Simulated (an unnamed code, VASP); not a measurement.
# MnAu4 in two plane-wave programs

Aim: how closely do two programs agree when they are given the same cell, functional and k mesh? The cell is taken from a series of VASP runs on this material, whose earlier steps may have relaxed, scaled or displaced it; both programs get it as it stands.

Main program and level: unnamed code; plane waves, with VASP 6.6.1 beside it; relaxation of cell and atoms at PBEsol.

### 1. The starting structure

It takes space group I4/m (No. 87, tetragonal). Conventional cell: a = 6.439 Å, b = 6.439 Å, c = 3.947 Å, α = 90.00°, β = 90.00°, γ = 90.00°. Nearest to Au lie 9 Au at 2.81 to 2.94 Å and 3 Mn at 2.82 to 2.88 Å. Nearest to Mn lie 12 Au at 2.82 to 2.88 Å. Farther neighbours are not listed.

As a file:

```
Au Mn
1.0
    -3.21963    3.21963    1.97330
     3.21963   -3.21963    1.97330
     3.21963    3.21963   -1.97330
Au Mn
4 1
Direct
  0.60156 0.20468 0.80624
  0.79532 0.60156 0.39688
  0.20468 0.39844 0.60312
  0.39844 0.79532 0.19376
  0.00000 0.00000 0.00000
```

### 2. VASP: relaxation of cell and atoms, PBEsol

The relaxed volume is the usual yardstick between codes: its relative difference is about their pressure difference at one cell divided by the bulk modulus.

Lines of VASP's logs that name or quote its potential files are left out.

File INCAR:

```
SYSTEM = MnAu4
PREC = Accurate
ENCUT = 450
EDIFF = 1E-06
NELM = 100
ISMEAR = 1
SIGMA = 0.15
LREAL = .FALSE.
ALGO = Normal
GGA = PS
NBANDS = 37
ISPIN = 2
MAGMOM = 0 0 0 0 4
LMAXMIX = 4
LORBIT = 11
LWAVE = .FALSE.
LCHARG = .FALSE.
KPAR = 4
IBRION = 2
NSW = 50
ISIF = 3
EDIFFG = -0.004
```

File POSCAR:

```
MnAu4
1.0
   -3.2196283974      3.2196284021      1.9732967508
    3.2196283974     -3.2196284021      1.9732967508
    3.2196284021      3.2196283974     -1.9732967508
Au Mn
4 1
Direct
    0.6015577770      0.2046795127      0.8062372897
    0.7953204873      0.6015577770      0.3968782642
    0.2046795127      0.3984422230      0.6031217358
    0.3984422230      0.7953204873      0.1937627103
    0.0000000000      0.0000000000      0.0000000000
```

File KPOINTS:

```
Automatic mesh
0
Gamma
10 10 10
0 0 0
```

PAW data sets: Au and Mn_pv (PBE family, release 64).

Launch:

```bash
$ mpirun -np 4 vasp_std
```

Numbers of over 12 decimals in the logs are rounded to 6 here.

The program printed:

```text
[banner, memory and clock lines left out]
running    4 mpi-ranks, on    1 nodes
 distrk:  each k-point on    1 cores,    4 groups
 distr:  one band on    1 cores,    1 groups

 POSCAR found type information on POSCAR AuMn
 POSCAR found :  2 types and       5 ions
|                                                                             |
|               ----> ADVICE to this user running VASP <----                  |
|                                                                             |
|     You enforced a specific xc type in the INCAR file but a different       |
|     [... a line on the potential file left out ...]
|     I HOPE YOU KNOW WHAT YOU ARE DOING!                                     |
|                                                                             |

 LDA part: xc-table for (Slater+PW92), standard interpolation
 POSCAR, INCAR and KPOINTS ok, starting setup
 FFT: planning ... GRIDC
 FFT: planning ... GRID_SOFT
 FFT: planning ... GRID
 WAVECAR not read
 entering main loop
       N       E                     dE             d eps       ncg     rms          rms(c)
DAV:   1     0.440670626431E+03    0.44067E+03   -0.27402E+04 22741   0.144E+03
DAV:   2    -0.808732948283E+01   -0.44876E+03   -0.42707E+03 22076   0.376E+02
DAV:   3    -0.277004934324E+02   -0.19613E+02   -0.19096E+02 23560   0.836E+01
DAV:   4    -0.279877944220E+02   -0.28730E+00   -0.28681E+00 23102   0.102E+01
DAV:   5    -0.279918000914E+02   -0.40057E-02   -0.40054E-02 23192   0.129E+00    0.217E+01
DAV:   6    -0.262356937850E+02    0.17561E+01   -0.13119E+01 22232   0.283E+01    0.142E+01
DAV:   7    -0.262061622807E+02    0.29532E-01   -0.10451E+01 23685   0.369E+01    0.134E+01
DAV:   8    -0.256869922448E+02    0.51917E+00   -0.19179E+00 23245   0.967E+00    0.540E+00
DAV:   9    -0.256670113742E+02    0.19981E-01   -0.30137E-01 25209   0.449E+00    0.210E+00
DAV:  10    -0.256802873900E+02   -0.13276E-01   -0.28830E-02 22827   0.140E+00    0.592E-01
DAV:  11    -0.256813116111E+02   -0.10242E-02   -0.57032E-03 24672   0.862E-01    0.150E-01
DAV:  12    -0.256815459659E+02   -0.23435E-03   -0.42384E-04 23052   0.125E-01    0.446E-02
DAV:  13    -0.256815450438E+02    0.92213E-06   -0.24840E-05 23802   0.309E-02    0.231E-02
DAV:  14    -0.256815454457E+02   -0.40191E-06   -0.49791E-06 20267   0.153E-02
   1 F= -.25681545E+02 E0= -.25681626E+02  d E =-.256815E+02  mag=     4.0667
[...]
2 F= -.25681504E+02 E0= -.25681582E+02  d E =0.415843E-04  mag=     4.0642
[...]
3 F= -.25681552E+02 E0= -.25681632E+02  d E =-.670651E-05  mag=     4.0662
 curvature:  -0.18 expect dE=-0.314E-05 dE for cont linesearch -0.291E-05
 ZBRENT: interpolating
 opt :   0.1860  next Energy=   -25.681554 (dE=-0.818E-05)
 bond charge predicted
       N       E                     dE             d eps       ncg     rms          rms(c)
DAV:   1    -0.256815641206E+02   -0.11429E-04   -0.20062E-04 21982   0.110E-01    0.267E-02
DAV:   2    -0.256815536042E+02    0.10516E-04   -0.57313E-05 22272   0.649E-02    0.225E-02
DAV:   3    -0.256815523320E+02    0.12722E-05   -0.16531E-05 20329   0.430E-02    0.122E-02
DAV:   4    -0.256815518231E+02    0.50887E-06   -0.20705E-06 13283   0.150E-02
   4 F= -.25681552E+02 E0= -.25681631E+02  d E =-.637741E-05  mag=     4.0664
 curvature:  -0.09 expect dE=-0.282E-06 dE for cont linesearch -0.247E-06
 trial: gam=-0.14802 g(F)=  0.520E-06 g(S)=  0.251E-05 ort = 0.141E-04 (trialstep = 0.837E+00)
 search vector abs. value=  0.502E-06
 reached required accuracy - stopping structural energy minimisation
```

Parts of OUTCAR (step 2):

```text
ion  position               nearest neighbor table
   1  0.602  0.205  0.806-   4 2.81   4 2.81   5 2.82   5 2.82   2 2.84   3 2.84   3 2.87   3 2.87
                             2 2.87   2 2.87   5 2.88   4 2.94
   2  0.795  0.602  0.397-   3 2.81   3 2.81   5 2.82   5 2.82   1 2.84   4 2.84   4 2.87   4 2.87
                             1 2.87   1 2.87   5 2.88   3 2.94
   3  0.205  0.398  0.603-   2 2.81   2 2.81   5 2.82   5 2.82   4 2.84   1 2.84   1 2.87   1 2.87
                             4 2.87   4 2.87   5 2.88   2 2.94
   4  0.398  0.795  0.194-   1 2.81   1 2.81   5 2.82   5 2.82   3 2.84   2 2.84   2 2.87   2 2.87
                             3 2.87   3 2.87   5 2.88   1 2.94
   5  0.000  0.000  0.000-   2 2.82   3 2.82   2 2.82   3 2.82   4 2.82   1 2.82   4 2.82   1 2.82
                             4 2.88   1 2.88   2 2.88   3 2.88

  LATTYP: Found a body centered tetragonal cell.
 ALAT       =     6.4392567995
 C/A-ratio  =     0.6128958084

 Subroutine GETGRP returns: Found  8 space group operations
 (whereof  8 operations were pure point group operations)

The static configuration has the point symmetry C_4h.

 Found    144 irreducible k-points:

   k-points           NKPTS =    144   k-points in BZ     NKDIM =    144   number of bands    NBANDS=     37

   dimension x,y,z NGX =    36 NGY =   36 NGZ =   36
   dimension x,y,z NGXF=    72 NGYF=   72 NGZF=   72

   ENCUT  =  450.0 eV  33.07 Ry    5.75 a.u.   8.58  8.58  8.58*2*pi/ulx,y,z

   NELECT =      57.0000    total number of electrons

 k-points in reciprocal lattice and weights: Automatic mesh
   0.00000000  0.00000000  0.00000000       0.001
   0.10000000  0.00000000 -0.00000000       0.008
   0.20000000  0.00000000 -0.00000000       0.008
   0.30000000  0.00000000 -0.00000000       0.008
   0.40000000 -0.00000000 -0.00000000       0.008
   0.50000000  0.00000000 -0.00000000       0.004
   0.10000000  0.10000000 -0.00000000       0.008
   0.20000000  0.10000000  0.00000000       0.008
  -0.10000000 -0.20000000 -0.00000000       0.008
[...]
-0.40000000 -0.40000000  0.40000000       0.002
   0.50000000  0.50000000  0.50000000       0.001

 average (electrostatic) potential at core
       1 -64.2961       2 -64.2961       3 -64.2961       4 -64.2961       5 -65.2545

 E-fermi :   9.3371

 spin component 1
 k-point     1 :       0.0000    0.0000    0.0000
  band No.  band energies     occupation
    ...
     25       7.0920      1.00000
     26       7.1377      1.00000
     27       7.2111      1.00000
     28       7.6635      1.00000
     29       7.6635      1.00000
     30      10.5269     -0.00000
     31      11.0979     -0.00000
     32      11.0979     -0.00000
     33      11.8093     -0.00000
     34      16.6519      0.00000
    ...

 k-point     2 :       0.1000    0.0000   -0.0000
  band No.  band energies     occupation
    ...
     25       6.8521      1.00000
     26       7.2682      1.00000
     27       7.3560      1.00000
     28       7.6395      1.00000
     29       7.6785      1.00000
     30      10.2640     -0.00000
     31      10.7734     -0.00000
     32      11.7409     -0.00000
     33      12.4359      0.00000
     34      14.8292      0.00000
    ...

 k-point     3 :       0.2000    0.0000   -0.0000
  band No.  band energies     occupation
    ...
     25       6.7502      1.00000
     26       7.3079      1.00000
     27       7.4738      1.00000
     28       7.5642      1.00000
     29       7.6172      1.00000
     30      10.0301     -0.00000
     31      10.3924     -0.00000
     32      12.5087      0.00000
     33      12.9154      0.00000
     34      13.4606      0.00000
    ...

 k-point     4 :       0.3000    0.0000   -0.0000
  band No.  band energies     occupation
    ...
     25       6.8024      1.00000
     26       7.1640      1.00000
     27       7.3746      1.00000
     28       7.5078      1.00000
     29       7.5825      1.00000
     30       9.6555     -0.00527
     31      10.1821     -0.00000
     32      10.6018     -0.00000
     33      12.2001     -0.00000
     34      13.3517      0.00000
    ...

 k-point     5 :       0.4000   -0.0000   -0.0000
  band No.  band energies     occupation
    ...
     27       7.2301      1.00000
     28       7.4614      1.00000
     29       7.5672      1.00000
     30       8.8173      1.00001
     31       8.9487      1.00077
     32      10.5327     -0.00000
     33      11.4568     -0.00000
     34      12.8737      0.00000
     35      14.7166      0.00000
     36      15.3672      0.00000
    ...

 k-point     6 :       0.5000    0.0000   -0.0000
  band No.  band energies     occupation
    ...
     27       7.5296      1.00000
     28       7.6340      1.00000
     29       7.6457      1.00000
     30       7.9742      1.00000
     31       8.1301      1.00000
     32      10.8978     -0.00000
     33      10.9801     -0.00000
     34      12.7342      0.00000
     35      14.8897      0.00000
     36      14.9991      0.00000
    ...

  Total       -0.0104101     -0.0104101     -0.0066032      0.0000000      0.0000000      0.0000000
  in kB       -0.2039008     -0.2039008     -0.1293356      0.0000002      0.0000000      0.0000000
  external PRESSURE =      -0.1790457 kB  Pullay stress =       0.0000000 kB

  energy-cutoff  :      450.00
  volume of cell :       81.80
      direct lattice vectors                 reciprocal lattice vectors
    -3.219327163  3.219327168  1.973130067     0.000000000  0.155311956  0.253404481
     3.219327163 -3.219327168  1.973130067     0.155311956 -0.000000000  0.253404481
     3.219327168  3.219327163 -1.973130067     0.155311956  0.155311956  0.000000000

 POSITION                                       TOTAL-FORCE (eV/Angst)
 -----------------------------------------------------------------------------------
      1.31788      3.87322     -0.00000         0.001580     -0.000445      0.000000
      0.65389      1.90145      1.97313        -0.000445     -0.001580     -0.000000
      2.56543      1.31788     -0.00000         0.000445      0.001580      0.000000
      1.90145     -0.65389      1.97313        -0.001580      0.000445     -0.000000
      0.00000      0.00000      0.00000         0.000000      0.000000      0.000000
 -----------------------------------------------------------------------------------
    total drift:                                0.000000      0.000000     -0.000000

  FREE ENERGIE OF THE ION-ELECTRON SYSTEM (eV)
  ---------------------------------------------------
  free  energy   TOTEN  =       -25.6815518231 eV

  energy  without entropy=      -25.6817907679  energy(sigma->0) =      -25.68163147

 reached required accuracy - stopping structural energy minimisation

 total charge
# of ion       s       p       d       tot
------------------------------------------
    1        0.586   0.406   8.710   9.702
    2        0.586   0.406   8.710   9.702
    3        0.586   0.406   8.710   9.702
    4        0.586   0.406   8.710   9.702
    5        0.255   6.202   4.952  11.409
--------------------------------------------------
tot          2.599   7.827  39.793  50.218

 magnetization (x)
# of ion       s       p       d       tot
------------------------------------------
    1       -0.019  -0.016   0.054   0.019
    2       -0.019  -0.016   0.054   0.019
    3       -0.019  -0.016   0.054   0.019
    4       -0.019  -0.016   0.054   0.019
    5        0.028   0.023   3.826   3.877
--------------------------------------------------
tot         -0.048  -0.040   4.042   3.953

[... 6 further parts left out ...]
```

CONTCAR:

```
MnAu4
   1.00000000000000
    -3.2193271627425810    3.2193271679472848    1.9731300669102576
     3.2193271627425810   -3.2193271679472848    1.9731300669102576
     3.2193271679472848    3.2193271627425810   -1.9731300669102576
  Au              Mn
     4     1
Direct
     0.6015574114405740    0.2046820926593730    0.8062395040999540
     0.7953179073406270    0.6015574114405740    0.3968753186811991
     0.2046820926593730    0.3984425885594262    0.6031246813188008
     0.3984425885594262    0.7953179073406270    0.1937604959000461
     0.0000000000000000    0.0000000000000000    0.0000000000000000
```

LASPH is off, so gradient terms of the non-spherical density inside the spheres are left out; for open d or f shells this can shift gaps and moments. The run keeps the 8 symmetry operations of its start, so it cannot find a distortion of lower symmetry.

(Continued in part 2 of 2.)

[Lines on the potential files, build, host, timing and source positions are cut from VASP's logs without a mark.]

[Logs are printed without paths, hosts, clocks, repeated set-up lines and the standing remarks that a program may print on its own settings, such as how far it seeks lower states.]

[Hosts, paths, dates, database ids (printed as entryN), source tags and the programs' standing remarks are cut or masked in the printed files.]
